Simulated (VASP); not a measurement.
# RbTlI3 (Fm-3m) in VASP: single point with PBEsol+D4

Aim: the single point of RbTlI3 with PBEsol+D4.

Program: VASP 6.6.1. These are calculated values, not measurements. Logs are shortened: lines on timing, memory, paths and dates and some standing lists are left out, and cuts for length are marked.

**1. The cell of the first run**

Symmetry: Fm-3m, No. 225, cubic system. The conventional cell has a = 12.581 Å, b = 12.581 Å, c = 12.581 Å, α = 90.00°, β = 90.00°, γ = 90.00°. Within 5.8 Å of Rb (site symmetry -43m) lie 12 I at 4.45 Å and 8 Tl at 5.45 Å. Tl (site symmetry m-3m) has 6 I at 3.24 Å within 4.3 Å. Within 4.0 Å of Tl (site symmetry m-3m) lie 6 I at 3.05 Å. I (site symmetry 4mm) has 2 Tl at 3.05 to 3.24 Å within 4.0 Å.

**2. Single point, PBEsol+D4**

INCAR reads:

```
SYSTEM = RbTlI3
  PREC = Accurate
  ENCUT = 520
  EDIFF = 1E-6
  ISMEAR = 1
  SIGMA = 0.0578
  LREAL = .False.
  LASPH = .True.
  NELM = 100
  ALGO = Normal
  ISIF = 2
  LWAVE = .False.
  LCHARG = .False.
  GGA = PS
  IVDW = 13
  NBANDS = 54
```

KPOINTS reads:

```
Automatic mesh
0
Gamma
  3 3 3
  0 0 0
```

POSCAR reads:

```
RbTlI3
1.0
    0.0000000000      6.2905750000      6.2905750000
    6.2905750000      0.0000000000      6.2905750000
    6.2905750000      6.2905750000      0.0000000000
Rb Tl I
2 2 6
Direct
    0.7500000000      0.7500000000      0.7500000000
    0.2500000000      0.2500000000      0.2500000000
    0.5000000000      0.5000000000      0.5000000000
    0.0000000000      0.0000000000      0.0000000000
    0.7573300000      0.2426700000      0.2426700000
    0.2426700000      0.2426700000      0.7573300000
    0.2426700000      0.7573300000      0.7573300000
    0.2426700000      0.7573300000      0.2426700000
    0.7573300000      0.2426700000      0.7573300000
    0.7573300000      0.7573300000      0.2426700000
```

Potentials or basis: VASP PAW PBE potentials, release 64 (Rb_sv, Tl_d, I).

Command:

```console
$ cat potpaw_PBE.64/Rb_sv/POTCAR potpaw_PBE.64/Tl_d/POTCAR potpaw_PBE.64/I/POTCAR > POTCAR
$ mpirun -np 1 vasp_std > vasp.out
```

OUTCAR:

```text
SYSTEM = RbTlI3
   PREC = Accurate
   ENCUT = 520
   EDIFF = 1E-6
   ISMEAR = 1
   LREAL = .False.
   LASPH = .True.
   NELM = 100
   ISIF = 2
   GGA = PS
   IVDW = 13

 ion  position               nearest neighbor table
   1  0.750  0.750  0.750-   7 4.45   9 4.45  10 4.45   5 4.45   8 4.45  10 4.45   5 4.45   6 4.45
                             9 4.45   6 4.45   7 4.45   8 4.45
   2  0.250  0.250  0.250-   5 4.45   9 4.45  10 4.45   7 4.45   8 4.45  10 4.45   6 4.45   7 4.45
                             9 4.45   5 4.45   6 4.45   8 4.45
   3  0.500  0.500  0.500-   5 3.24   6 3.24   7 3.24   8 3.24   9 3.24  10 3.24
   4  0.000  0.000  0.000-   5 3.05   6 3.05   7 3.05   8 3.05   9 3.05  10 3.05
   5  0.757  0.243  0.243-   4 3.05   3 3.24   2 4.45   1 4.45   1 4.45   2 4.45
   6  0.243  0.243  0.757-   4 3.05   3 3.24   2 4.45   1 4.45   1 4.45   2 4.45
   7  0.243  0.757  0.757-   4 3.05   3 3.24   1 4.45   1 4.45   2 4.45   2 4.45
   8  0.243  0.757  0.243-   4 3.05   3 3.24   2 4.45   1 4.45   1 4.45   2 4.45
   9  0.757  0.243  0.757-   4 3.05   3 3.24   1 4.45   1 4.45   2 4.45   2 4.45
  10  0.757  0.757  0.243-   4 3.05   3 3.24   1 4.45   1 4.45   2 4.45   2 4.45

  LATTYP: Found a face centered cubic cell.
 ALAT       =    12.5811500000

  Lattice vectors:

 A1 = (   0.0000000000,   6.2905750000,   6.2905750000)
 A2 = (   6.2905750000,   0.0000000000,   6.2905750000)
 A3 = (   6.2905750000,   6.2905750000,   0.0000000000)

Analysis of symmetry for initial positions (statically):
=====================================================================
 Subroutine PRICEL returns:
 Original cell was already a primitive cell.

 Routine SETGRP: Setting up the symmetry group for a
 face centered cubic supercell.

 Subroutine GETGRP returns: Found 48 space group operations
 (whereof 48 operations were pure point group operations)
 out of a pool of 48 trial point group operations.

The static configuration has the point symmetry O_h .

Analysis of symmetry for dynamics (positions and initial velocities):
=====================================================================
 Subroutine PRICEL returns:
 Original cell was already a primitive cell.

 Routine SETGRP: Setting up the symmetry group for a
 face centered cubic supercell.

 Subroutine GETGRP returns: Found 48 space group operations
 (whereof 48 operations were pure point group operations)
 out of a pool of 48 trial point group operations.

The dynamic configuration has the point symmetry O_h .

 Subroutine INISYM returns: Found 48 space group operations
 (whereof 48 operations are pure point group operations),
 and found     1 'primitive' translations

----------------------------------------------------------------------------------------

                                     Primitive cell

  volume of cell :     497.8529

  direct lattice vectors                    reciprocal lattice vectors
     0.000000000  6.290575000  6.290575000    -0.079483990  0.079483990  0.079483990
     6.290575000  0.000000000  6.290575000     0.079483990 -0.079483990  0.079483990
     6.290575000  6.290575000  0.000000000     0.079483990  0.079483990 -0.079483990

  length of vectors
     8.896216480  8.896216480  8.896216480     0.137670309  0.137670309  0.137670309

  position of ions in fractional coordinates (direct lattice)
     0.750000000  0.750000000  0.750000000
     0.250000000  0.250000000  0.250000000
     0.500000000  0.500000000  0.500000000
     0.000000000  0.000000000  0.000000000
     0.757330000  0.242670000  0.242670000
     0.242670000  0.242670000  0.757330000
     0.242670000  0.757330000  0.757330000
     0.242670000  0.757330000  0.242670000
     0.757330000  0.242670000  0.757330000
     0.757330000  0.757330000  0.242670000

  ion indices of the primitive-cell ions
   primitive index   ion index
                 1           1
                 2           2
                 3           3
                 4           4
                 5           5
                 6           6
                 7           7
                 8           8
                 9           9
                10          10

----------------------------------------------------------------------------------------

 KPOINTS: Automatic mesh

Automatic generation of k-mesh.
 Grid dimensions read from file:
 generate k-points for:    3    3    3

 Generating k-lattice:

  Cartesian coordinates                     Fractional coordinates (reciprocal lattice)
    -0.026494663  0.026494663  0.026494663     0.333333333  0.000000000  0.000000000
     0.026494663 -0.026494663  0.026494663     0.000000000  0.333333333  0.000000000
     0.026494663  0.026494663 -0.026494663     0.000000000  0.000000000  0.333333333

  Length of vectors
     0.045890103  0.045890103  0.045890103

  Shift w.r.t. Gamma in fractional coordinates (k-lattice)
     0.000000000  0.000000000  0.000000000

 Subroutine IBZKPT returns following result:
 ===========================================

 Found      4 irreducible k-points:

 Following reciprocal coordinates:
            Coordinates               Weight
  0.000000  0.000000  0.000000      1.000000
  0.333333  0.000000  0.000000      8.000000
  0.333333  0.333333  0.000000      6.000000
 -0.333333  0.333333  0.000000     12.000000
   k-points           NKPTS =      4   k-points in BZ     NKDIM =      4   number of bands    NBANDS=     54
   number of dos      NEDOS =    301   number of ions     NIONS =     10
   total plane-waves  NPLWV = 343000
   dimension x,y,z NGX =    70 NGY =   70 NGZ =   70
   dimension x,y,z NGXF=   140 NGYF=  140 NGZF=  140
   ions per type =               2   2   6
   NGX,Y,Z   is equivalent  to a cutoff of  13.08, 13.08, 13.08 a.u.
   NGXF,Y,Z  is equivalent  to a cutoff of  26.16, 26.16, 26.16 a.u.
 SYSTEM =  RbTlI3
   PREC   = accura    normal or accurate (medium, high low for compatibility)
   ISTART =      0    job   : 0-new  1-cont  2-samecut
   ICHARG =      2    charge: 1-file 2-atom 10-const
   ISPIN  =      1    spin polarized calculation?
   LNONCOLLINEAR =      F non collinear calculations
   LSORBIT =      F    spin-orbit coupling
   LASPH  =      T    aspherical Exc in radial PAW
   ENCUT  =  520.0 eV  38.22 Ry    6.18 a.u.  16.54 16.54 16.54*2*pi/ulx,y,z
   NELM   =    100;   NELMIN=  2; NELMDL= -5     # of ELM steps
   EDIFF  = 0.1E-05   stopping-criterion for ELM
   LREAL  =      F    real-space projection
   EDIFFG = 0.1E-04   stopping-criterion for IOM
   NSW    =      0    number of steps for IOM
   IBRION =     -1    ionic relax: 0-MD 1-quasi-New 2-CG
   NFREE  =      0    steps in history (QN), initial steepest desc. (CG)
   ISIF   =      2    stress and relaxation
   ISYM   =      2    0-nonsym 1-usesym 2-fastsym
   POTIM  = 0.5000    time-step for ionic-motion
   TEBEG  =    0.0;   TEEND  =   0.0 temperature during run
   PSTRESS=    0.0 pullay stress
   NELECT =      86.0000    total number of electrons
   NUPDOWN=      -1.0000    fix difference up-down
   EMIN   =  10.00;   EMAX   =-10.00  energy-range for DOS
   EFERMI =   0.00;   METHOD = LEGACY
   ISMEAR =     1;   SIGMA  =   0.06  broadening in eV -4-tet -1-fermi 0-gaus
   EFERMI_NEDOS =   21; number of points for ismear=-14 and -15
   IALGO  =     38    algorithm
   IMIX   =      4    mixing-type and parameters
     AMIX     =   0.40;   BMIX     =  1.00
     AMIX_MAG =   1.60;   BMIX_MAG =  1.00
  volume/ion in A,a.u.               =      49.79       335.97
  Fermi-wavevector in a.u.,A,eV,Ry     =   0.911746  1.722951 11.310267  0.831281
  Thomas-Fermi vector in A             =   2.036061
   LORBIT       =      0    0 simple, 1 ext, 2 COOP (PROOUT), +10 PAW based schemes
   GGA     = PS    functional components
   LHFCALC =     F    Hartree Fock is set to
   AEXX    =    0.0000 exact exchange contribution
   IVDW    =    13    specifies the selected vdW correction
   LEPSILON=     F    determine dielectric tensor
   LRPA    =     F    only Hartree local field effects (RPA)
 non-spin polarized calculation
 Methfessel and Paxton  Order N= 1 SIGMA  =   0.06
  energy-cutoff  :      520.00
  volume of cell :      497.85
 maximum number of plane-waves:     13449
 NGX is ok and might be reduce to    70
   NGX = 33   NGY = 33   NGZ = 33

 number of electron      86.0000008 magnetization

 Free energy of the ion-electron system (eV)
  ---------------------------------------------------
  ext. energy  EPLUGINS =         0.00000000
  ---------------------------------------------------
  free energy    TOTEN  =       -25.36121350 eV

  energy without entropy =      -25.36270292  energy(sigma->0) =      -25.36170998

 E-fermi :   0.8106     XC(G=0):  -7.2798

 val. band max:        0.7619742652   @ k =  -0.3333   0.3333   0.0000
 cond. band min:       1.2288910493   @ k =   0.3333   0.0000   0.0000
 fundamental gap:      0.4669167841
 Fermi energy:         0.8106350573

 k-point     1 :       0.0000    0.0000    0.0000
  band No.  band energies     occupation
      1     -25.8045      2.00000
      2     -25.8044      2.00000
      3     -11.0817      2.00000
      4     -10.9304      2.00000
      5     -10.9304      2.00000
      6     -10.6401      2.00000
[... 46 lines left out ...]
     53       6.0946      0.00000
     54       6.0946      0.00000

 k-point     2 :       0.3333    0.0000    0.0000
  band No.  band energies     occupation
      1     -25.8045      2.00000
      2     -25.8045      2.00000
      3     -11.0044      2.00000
      4     -10.9113      2.00000
      5     -10.9113      2.00000
      6     -10.7499      2.00000
[... 46 lines left out ...]
     53       6.5276      0.00000
     54       6.5297      0.00000

 k-point     3 :       0.3333    0.3333    0.0000
  band No.  band energies     occupation
      1     -25.8045      2.00000
      2     -25.8045      2.00000
      3     -11.0338      2.00000
      4     -10.9318      2.00000
      5     -10.9293      2.00000
      6     -10.7098      2.00000
[... 46 lines left out ...]
     53       6.4473      0.00000
     54       6.6867      0.00000

 k-point     4 :      -0.3333    0.3333    0.0000
  band No.  band energies     occupation
      1     -25.8045      2.00000
      2     -25.8045      2.00000
      3     -10.9794      2.00000
      4     -10.9682      2.00000
      5     -10.9103      2.00000
      6     -10.7322      2.00000
[... 46 lines left out ...]
     53       6.5458      0.00000
     54       6.5958      0.00000

------------------------ aborting loop because EDIFF is reached ----------------------------------------

  DFT-D4 for vdW energy calculation

  Edisp (eV):   -1.36598

  FORCE on cell =-STRESS in cart. coord.  units (eV):
  Direction    XX          YY          ZZ          XY          YZ          ZX
  --------------------------------------------------------------------------------------
  -------------------------------------------------------------------------------------
  Total      -4.60431    -4.60431    -4.60431     0.00000     0.00000    -0.00000
  in kB     -14.81748   -14.81748   -14.81748     0.00000     0.00000    -0.00000
  external pressure =      -14.82 kB  Pullay stress =        0.00 kB

 VOLUME and BASIS-vectors are now :
 -----------------------------------------------------------------------------
  energy-cutoff  :      520.00
  volume of cell :      497.85
      direct lattice vectors                 reciprocal lattice vectors
     0.000000000  6.290575000  6.290575000    -0.079483990  0.079483990  0.079483990
     6.290575000  0.000000000  6.290575000     0.079483990 -0.079483990  0.079483990
     6.290575000  6.290575000  0.000000000     0.079483990  0.079483990 -0.079483990

 POSITION                                       TOTAL-FORCE (eV/Angst)
 -----------------------------------------------------------------------------------
      9.43586      9.43586      9.43586        -0.000000     -0.000000     -0.000000
      3.14529      3.14529      3.14529        -0.000000     -0.000000     -0.000000
      6.29057      6.29057      6.29057        -0.000000     -0.000000     -0.000000
      0.00000      0.00000      0.00000        -0.000000     -0.000000     -0.000000
      3.05307      6.29057      6.29057        -0.056160     -0.000000     -0.000000
      6.29057      6.29057      3.05307        -0.000000     -0.000000     -0.056160
      9.52808      6.29057      6.29057         0.056160     -0.000000     -0.000000
      6.29057      3.05307      6.29057        -0.000000     -0.056160     -0.000000
      6.29057      9.52808      6.29057        -0.000000      0.056160     -0.000000
      6.29057      6.29057      9.52808        -0.000000     -0.000000      0.056160
 -----------------------------------------------------------------------------------
    total drift:                               -0.000000      0.000000      0.000000

  FREE ENERGIE OF THE ION-ELECTRON SYSTEM (eV)
  ---------------------------------------------------
  free  energy   TOTEN  =       -26.7271904903 eV

  energy  without entropy=      -26.7286799077  energy(sigma->0) =      -26.72768696
```

Run time: 4.9 min. Hardware: 1 thread of AMD EPYC 7R43 (Zen 3), shared host; peak memory 0.7 GiB.

What came out:

| Property | Result |
| --- | --- |
| Free energy | -26.7272 eV |
| Pressure | -1.5 GPa |
| Largest force | 0.056 eV/Å |
| Band gap on the k mesh | 0.47 eV |
| Dispersion energy per atom | -0.137 eV |

Forces in eV/Å, atoms in the order of the input:
```
Rb   0.000  0.000  0.000
Rb   0.000  0.000  0.000
Tl   0.000  0.000  0.000
Tl   0.000  0.000  0.000
I   -0.056  0.000  0.000
I    0.000  0.000 -0.056
I    0.056  0.000  0.000
I    0.000 -0.056  0.000
I    0.000  0.056  0.000
I    0.000  0.000  0.056
```

Caveat: the PAW data sets were made with another functional, which shifts forces and pressure a little; spin-orbit coupling is left out, which moves the levels of the heavy elements; an odd mesh through Γ misses points on the zone boundary, where band edges can lie.
